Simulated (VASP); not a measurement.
# Ti3InC (Pm-3m) in VASP: further runs

Runs on Ti3InC. Level: PBEsol. Tasks: single point.

Everything below comes from runs of VASP 6.6.1. Logs are shortened: lines on timing, memory, paths and dates and some standing lists are left out, and cuts for length are marked.

## (1) The structure

It takes space group Pm-3m (No. 221, cubic). The conventional cell has a = 4.236 Å, b = 4.236 Å, c = 4.236 Å, α = 90.00°, β = 90.00°, γ = 90.00°. Around Ti (site symmetry 4/mmm) lie 2 C at 2.12 Å. Around In (site symmetry m-3m) lie 12 Ti at 2.99 Å. C (site symmetry m-3m) has 6 Ti at 2.12 Å as nearest neighbours.

The cell comes from a database or a generator and needn't be the stable form of this composition.

## (2) Single point, PBEsol

The input, INCAR:

```
PREC = Accurate
ENCUT = 520
EDIFF = 1E-6
ISMEAR = 1
SIGMA = 0.05
LREAL = False
LASPH = True
NELM = 80
ALGO = Normal
ISIF = 2
LWAVE = False
LCHARG = False
GGA = PS
NBANDS = 34
```

The input, KPOINTS:

```
regular mesh
0
Gamma
  6 6 6
```

The input, POSCAR:

```
Ti3InC
1.0
    4.2355610000      0.0000000000      0.0000000000
    0.0000000000      4.2355610000      0.0000000000
    0.0000000000      0.0000000000      4.2355610000
Ti In C
3 1 1
Direct
    0.5000000000      0.5000000000      0.0000000000
    0.5000000000      0.0000000000      0.5000000000
    0.0000000000      0.5000000000      0.5000000000
    0.0000000000      0.0000000000      0.0000000000
    0.5000000000      0.5000000000      0.5000000000
```

Potentials or basis: VASP PAW PBE potentials, release 64 (Ti_sv, In_d, C).

Started as:

```sh
$ cat potpaw_PBE.64/Ti_sv/POTCAR potpaw_PBE.64/In_d/POTCAR potpaw_PBE.64/C/POTCAR > POTCAR
$ mpirun -np 1 vasp_std > vasp.out
```

OUTCAR:

```text
PREC = Accurate
   ENCUT = 520
   EDIFF = 1E-6
   ISMEAR = 1
   LREAL = False
   LASPH = True
   NELM = 80
   ISIF = 2
   GGA = PS

 ion  position               nearest neighbor table
   1  0.500  0.500  0.000-   5 2.12   5 2.12   4 2.99   4 2.99   4 2.99   4 2.99
   2  0.500  0.000  0.500-   5 2.12   5 2.12   4 2.99   4 2.99   4 2.99   4 2.99
   3  0.000  0.500  0.500-   5 2.12   5 2.12   4 2.99   4 2.99   4 2.99   4 2.99
   4  0.000  0.000  0.000-   1 2.99   2 2.99   3 2.99   2 2.99   3 2.99   1 2.99   3 2.99   3 2.99
                             1 2.99   2 2.99   2 2.99   1 2.99
   5  0.500  0.500  0.500-   1 2.12   2 2.12   3 2.12   1 2.12   2 2.12   3 2.12

  LATTYP: Found a simple cubic cell.
 ALAT       =     4.2355610000

  Lattice vectors:

 A1 = (   4.2355610000,   0.0000000000,   0.0000000000)
 A2 = (   0.0000000000,   4.2355610000,   0.0000000000)
 A3 = (   0.0000000000,   0.0000000000,   4.2355610000)

Analysis of symmetry for initial positions (statically):
=====================================================================
 Subroutine PRICEL returns:
 Original cell was already a primitive cell.

 Routine SETGRP: Setting up the symmetry group for a
 simple cubic supercell.

 Subroutine GETGRP returns: Found 48 space group operations
[... 9 lines left out ...]

 Routine SETGRP: Setting up the symmetry group for a
 simple cubic supercell.

 Subroutine GETGRP returns: Found 48 space group operations
[... 11 lines left out ...]
                                     Primitive cell

  volume of cell :      75.9859

  direct lattice vectors                    reciprocal lattice vectors
     4.235561000  0.000000000  0.000000000     0.236096234  0.000000000  0.000000000
     0.000000000  4.235561000  0.000000000     0.000000000  0.236096234  0.000000000
     0.000000000  0.000000000  4.235561000     0.000000000  0.000000000  0.236096234

  length of vectors
     4.235561000  4.235561000  4.235561000     0.236096234  0.236096234  0.236096234

  position of ions in fractional coordinates (direct lattice)
     0.500000000  0.500000000  0.000000000
     0.500000000  0.000000000  0.500000000
     0.000000000  0.500000000  0.500000000
     0.000000000  0.000000000  0.000000000
     0.500000000  0.500000000  0.500000000

  ion indices of the primitive-cell ions
   primitive index   ion index
                 1           1
                 2           2
                 3           3
                 4           4
                 5           5

----------------------------------------------------------------------------------------

 KPOINTS: regular mesh

Automatic generation of k-mesh.
 Grid dimensions read from file:
 generate k-points for:    6    6    6

 Generating k-lattice:

  Cartesian coordinates                     Fractional coordinates (reciprocal lattice)
     0.039349372  0.000000000  0.000000000     0.166666667  0.000000000  0.000000000
     0.000000000  0.039349372  0.000000000     0.000000000  0.166666667  0.000000000
     0.000000000  0.000000000  0.039349372     0.000000000  0.000000000  0.166666667

  Length of vectors
     0.039349372  0.039349372  0.039349372

  Shift w.r.t. Gamma in fractional coordinates (k-lattice)
     0.000000000  0.000000000  0.000000000

 Subroutine IBZKPT returns following result:
 ===========================================

 Found     20 irreducible k-points:

 Following reciprocal coordinates:
            Coordinates               Weight
  0.000000  0.000000  0.000000      1.000000
  0.166667  0.000000  0.000000      6.000000
  0.333333  0.000000  0.000000      6.000000
  0.500000  0.000000  0.000000      3.000000
  0.166667  0.166667  0.000000     12.000000
  0.333333  0.166667  0.000000     24.000000
[... 12 lines left out ...]
  0.500000  0.500000  0.333333      6.000000
  0.500000  0.500000  0.500000      1.000000
   k-points           NKPTS =     20   k-points in BZ     NKDIM =     20   number of bands    NBANDS=     34
   number of dos      NEDOS =    301   number of ions     NIONS =      5
   total plane-waves  NPLWV =  32768
   dimension x,y,z NGX =    32 NGY =   32 NGZ =   32
   dimension x,y,z NGXF=    64 NGYF=   64 NGZF=   64
   ions per type =               3   1   1
   NGX,Y,Z   is equivalent  to a cutoff of  12.56, 12.56, 12.56 a.u.
   NGXF,Y,Z  is equivalent  to a cutoff of  25.12, 25.12, 25.12 a.u.
 SYSTEM =  unknown system
   PREC   = accura    normal or accurate (medium, high low for compatibility)
   ISTART =      0    job   : 0-new  1-cont  2-samecut
   ICHARG =      2    charge: 1-file 2-atom 10-const
   ISPIN  =      1    spin polarized calculation?
   LNONCOLLINEAR =      F non collinear calculations
   LSORBIT =      F    spin-orbit coupling
   LASPH  =      T    aspherical Exc in radial PAW
   ENCUT  =  520.0 eV  38.22 Ry    6.18 a.u.   7.88  7.88  7.88*2*pi/ulx,y,z
   NELM   =     80;   NELMIN=  2; NELMDL= -5     # of ELM steps
   EDIFF  = 0.1E-05   stopping-criterion for ELM
   LREAL  =      F    real-space projection
   EDIFFG = 0.1E-04   stopping-criterion for IOM
   NSW    =      0    number of steps for IOM
   IBRION =     -1    ionic relax: 0-MD 1-quasi-New 2-CG
   NFREE  =      0    steps in history (QN), initial steepest desc. (CG)
   ISIF   =      2    stress and relaxation
   ISYM   =      2    0-nonsym 1-usesym 2-fastsym
   POTIM  = 0.5000    time-step for ionic-motion
   TEBEG  =    0.0;   TEEND  =   0.0 temperature during run
   PSTRESS=    0.0 pullay stress
   NELECT =      53.0000    total number of electrons
   NUPDOWN=      -1.0000    fix difference up-down
   EMIN   =  10.00;   EMAX   =-10.00  energy-range for DOS
   EFERMI =   0.00;   METHOD = LEGACY
   ISMEAR =     1;   SIGMA  =   0.05  broadening in eV -4-tet -1-fermi 0-gaus
   EFERMI_NEDOS =   21; number of points for ismear=-14 and -15
   IALGO  =     38    algorithm
   IMIX   =      4    mixing-type and parameters
     AMIX     =   0.40;   BMIX     =  1.00
     AMIX_MAG =   1.60;   BMIX_MAG =  1.00
  volume/ion in A,a.u.               =      15.20       102.56
  Fermi-wavevector in a.u.,A,eV,Ry     =   1.451853  2.743604 28.679392  2.107876
  Thomas-Fermi vector in A             =   2.569302
   LORBIT       =      0    0 simple, 1 ext, 2 COOP (PROOUT), +10 PAW based schemes
   GGA     = PS    functional components
   LHFCALC =     F    Hartree Fock is set to
   AEXX    =    0.0000 exact exchange contribution
   IVDW    =     0    specifies the selected vdW correction
   LEPSILON=     F    determine dielectric tensor
   LRPA    =     F    only Hartree local field effects (RPA)
 non-spin polarized calculation
 Methfessel and Paxton  Order N= 1 SIGMA  =   0.05
  energy-cutoff  :      520.00
  volume of cell :       75.99
 maximum number of plane-waves:      2103
 NGX is ok and might be reduce to    32
   NGX = 15   NGY = 15   NGZ = 15

 number of electron      53.0000003 magnetization

 Free energy of the ion-electron system (eV)
  ---------------------------------------------------
  ext. energy  EPLUGINS =         0.00000000
  ---------------------------------------------------
  free energy    TOTEN  =       -40.73251178 eV

  energy without entropy =      -40.73128461  energy(sigma->0) =      -40.73210272

 E-fermi :   9.1853     XC(G=0): -11.9102

 val. band max:        9.1685524120   @ k =   0.5000   0.3333   0.1667
 cond. band min:       9.1906355913   @ k =   0.3333   0.3333   0.3333
 fundamental gap:      0.0220831793
 Fermi energy:         9.1853474980

 k-point     1 :       0.0000    0.0000    0.0000
  band No.  band energies     occupation
      1     -47.6255      2.00000
      2     -47.5321      2.00000
      3     -47.5321      2.00000
      4     -24.1426      2.00000
      5     -24.1426      2.00000
      6     -24.1426      2.00000
[... 26 lines left out ...]
     33      11.6222      0.00000
     34      11.6222      0.00000

 k-point     2 :       0.1667    0.0000    0.0000
  band No.  band energies     occupation
      1     -47.6200      2.00000
      2     -47.5376      2.00000
      3     -47.5320      2.00000
      4     -24.1286      2.00000
      5     -24.1286      2.00000
      6     -24.1221      2.00000
[... 26 lines left out ...]
     33      11.9286      0.00000
     34      12.2206      0.00000

 k-point     3 :       0.3333    0.0000    0.0000
  band No.  band energies     occupation
      1     -47.6057      2.00000
      2     -47.5518      2.00000
      3     -47.5319      2.00000
      4     -24.0949      2.00000
      5     -24.0949      2.00000
      6     -24.0675      2.00000
[... 26 lines left out ...]
     33      11.3735      0.00000
     34      12.2476      0.00000

 k-point     4 :       0.5000    0.0000    0.0000
  band No.  band energies     occupation
      1     -47.5942      2.00000
      2     -47.5633      2.00000
      3     -47.5318      2.00000
      4     -24.0719      2.00000
      5     -24.0719      2.00000
      6     -24.0211      2.00000
[... 26 lines left out ...]
     33      11.2855      0.00000
     34      12.2150      0.00000

 k-point     5 :       0.1667    0.1667    0.0000
  band No.  band energies     occupation
      1     -47.6147      2.00000
      2     -47.5398      2.00000
      3     -47.5349      2.00000
      4     -24.1383      2.00000
      5     -24.1145      2.00000
      6     -24.0850      2.00000
[... 473 lines left out ...]
 k-point    18 :       0.5000    0.3333    0.3333
  band No.  band energies     occupation
      1     -47.5706      2.00000
      2     -47.5628      2.00000
      3     -47.5550      2.00000
      4     -24.2166      2.00000
      5     -24.1206      2.00000
      6     -24.1118      2.00000
[... 26 lines left out ...]
     33      10.9851      0.00000
     34      12.0455      0.00000

 k-point    19 :       0.5000    0.5000    0.3333
  band No.  band energies     occupation
      1     -47.5628      2.00000
      2     -47.5628      2.00000
      3     -47.5628      2.00000
      4     -24.2429      2.00000
      5     -24.1368      2.00000
      6     -24.1156      2.00000
[... 26 lines left out ...]
     33      10.9919      0.00000
     34      11.9113      0.00000

 k-point    20 :       0.5000    0.5000    0.5000
  band No.  band energies     occupation
      1     -47.5627      2.00000
      2     -47.5627      2.00000
      3     -47.5627      2.00000
      4     -24.2763      2.00000
      5     -24.1361      2.00000
      6     -24.1361      2.00000
[... 26 lines left out ...]
     33      10.9783      0.00000
     34      12.1045      0.00000

------------------------ aborting loop because EDIFF is reached ----------------------------------------

  FORCE on cell =-STRESS in cart. coord.  units (eV):
  Direction    XX          YY          ZZ          XY          YZ          ZX
  --------------------------------------------------------------------------------------
  -------------------------------------------------------------------------------------
  Total       -1.8246964     -1.8246964     -1.8246964     -0.0000000     -0.0000000      0.0000000
  in kB      -38.4740917    -38.4740917    -38.4740917     -0.0000000     -0.0000000      0.0000000
  external PRESSURE =     -38.4740917 kB  Pullay stress =       0.0000000 kB

 VOLUME and BASIS-vectors are now :
 -----------------------------------------------------------------------------
  energy-cutoff  :      520.00
  volume of cell :       75.99
      direct lattice vectors                 reciprocal lattice vectors
     4.235561000  0.000000000  0.000000000     0.236096234  0.000000000  0.000000000
     0.000000000  4.235561000  0.000000000     0.000000000  0.236096234  0.000000000
     0.000000000  0.000000000  4.235561000     0.000000000  0.000000000  0.236096234

 POSITION                                       TOTAL-FORCE (eV/Angst)
 -----------------------------------------------------------------------------------
      2.11778      2.11778      0.00000         0.000000      0.000000      0.000000
      2.11778      0.00000      2.11778         0.000000      0.000000      0.000000
      0.00000      2.11778      2.11778         0.000000      0.000000      0.000000
      0.00000      0.00000      0.00000         0.000000      0.000000      0.000000
      2.11778      2.11778      2.11778         0.000000      0.000000      0.000000
 -----------------------------------------------------------------------------------
    total drift:                                0.000000     -0.000000     -0.000000

  FREE ENERGIE OF THE ION-ELECTRON SYSTEM (eV)
  ---------------------------------------------------
  free  energy   TOTEN  =       -40.7325117762 eV

  energy  without entropy=      -40.7312846110  energy(sigma->0) =      -40.73210272
```

Run time: 50 s. Hardware: 1 thread of Intel Xeon Platinum 8375C at 2.90GHz (Ice Lake), shared host; peak memory 0.2 GiB.

Results:

| Quantity | Value |
| --- | --- |
| Free energy | -40.7325 eV |
| Pressure | -3.8 GPa |
| Band gap on the k mesh | none (metal or under the smearing width) |

Caveat: the PAW data sets were made with another functional, which shifts forces and pressure a little.

## (3) Single point, PBEsol

The input, INCAR:

```
SYSTEM = Ti3InC
PREC = Accurate ; ENCUT = 520
EDIFF = 1E-6 ; ISMEAR = 1
SIGMA = 0.025 ; LREAL = .False.
LASPH = .True. ; NELM = 100
ALGO = Normal ; ISIF = 2
LWAVE = .False. ; LCHARG = .True.
GGA = PS ; LELF = .True.
LVHAR = .True. ; NBANDS = 34
```

The input, KPOINTS:

```
regular mesh
0
Gamma
  6 6 6
  0 0 0
```

POSCAR is that of step 2.

Potentials or basis: VASP PAW PBE potentials, release 64 (Ti_sv, In_d, C).

Started as:

```sh
$ cat potpaw_PBE.64/Ti_sv/POTCAR potpaw_PBE.64/In_d/POTCAR potpaw_PBE.64/C/POTCAR > POTCAR
$ mpirun -np 1 vasp_std > vasp.out
```

Wall time 42 s (1 thread of Intel Xeon Platinum 8375C at 2.90GHz (Ice Lake), shared host); peak memory 0.2 GiB.

It converged, with:

```
Free energy            : -40.7318 eV
Pressure               : -3.8 GPa
Band gap on the k mesh : none (metal or under the smearing width)
```

Levels at points of the mesh, in eV from the Fermi level:
```csv
k point,band 24,band 25,band 26,band 27,band 28,band 29,band 30,band 31
"(0.00, 0.00, 0.00)",-1.45,-1.34,-1.34,-1.34,1.40,1.40,1.40,2.00
"(0.50, 0.00, 0.00)",-1.58,-1.58,-1.06,-0.31,0.48,0.90,1.33,1.33
"(0.50, 0.50, 0.00)",-2.34,-1.64,0.20,0.20,0.30,0.30,1.16,1.21
"(0.50, 0.50, 0.50)",-1.69,-1.69,0.31,0.31,0.31,0.34,0.34,0.34
```

Caveat: the PAW data sets were made with another functional, which shifts forces and pressure a little.
